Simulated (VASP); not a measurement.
# CoSi₂: DFT+U ground state

CoSi₂, Fm-3m (no. 225), 6 atoms in the cell. R2SCAN, DFT+U; PAW potentials Co, Si (PBE set).

Hubbard U (eV): Co shell d, U 4; LDAUTYPE: 2; Starting moments (muB): 3, -3, 0, 0, 0, 0.

## Input

INCAR:
```
PREC = Accurate ; ENCUT = 700
EDIFF = 1E-6 ; NELM = 200
ALGO = Normal ; ISMEAR = 0
SIGMA = 0.05 ; LREAL = F
LASPH = T ; LMAXMIX = 4
LORBIT = 11 ; LWAVE = F
LCHARG = F ; METAGGA = R2SCAN
LMIXTAU = T ; ISPIN = 2
MAGMOM = 3 -3 0 0 0 0 ; ISIF = 2
AMIX = 0.2 ; BMIX = 1E-4
AMIX_MAG = 0.8 ; BMIX_MAG = 1E-4
LDAU = T ; LDAUTYPE = 2
LDAUL = 2 -1 ; LDAUU = 4 0
LDAUJ = 0 0 ; LDAUPRINT = 1
```

KPOINTS:
```
Automatic mesh
0
Gamma
  9 9 6
  0 0 0
```

POSCAR:
```
CoSi2
1.0
    0.0000000000      2.6780000000      2.6780000000
    0.0000000000     -2.6780000000      2.6780000000
    5.3560000000      0.0000000000      0.0000000000
Co Si
2 4
Direct
    0.0000000000      0.0000000000      0.0000000000
    0.5000000000      0.5000000000      0.5000000000
    0.5000000000      0.0000000000      0.7500000000
    0.0000000000      0.5000000000      0.2500000000
    0.5000000000      0.0000000000      0.2500000000
    0.0000000000      0.5000000000      0.7500000000
```

Commands:
```
cat potpaw_PBE.64/Co/POTCAR potpaw_PBE.64/Si/POTCAR > POTCAR
mpirun -np 4 vasp_std > vasp.out
```

## Result

- Gap (eV): 0.00
- Largest site moment (muB): 0.00

The moments started antiparallel.

Limits: One set of starting moments was run, so another spin state or magnetic order may lie lower.

VASP 6.6.1 took 191 s on 4 cores (Intel Xeon 6975P-C (Granite Rapids)), a shared host.
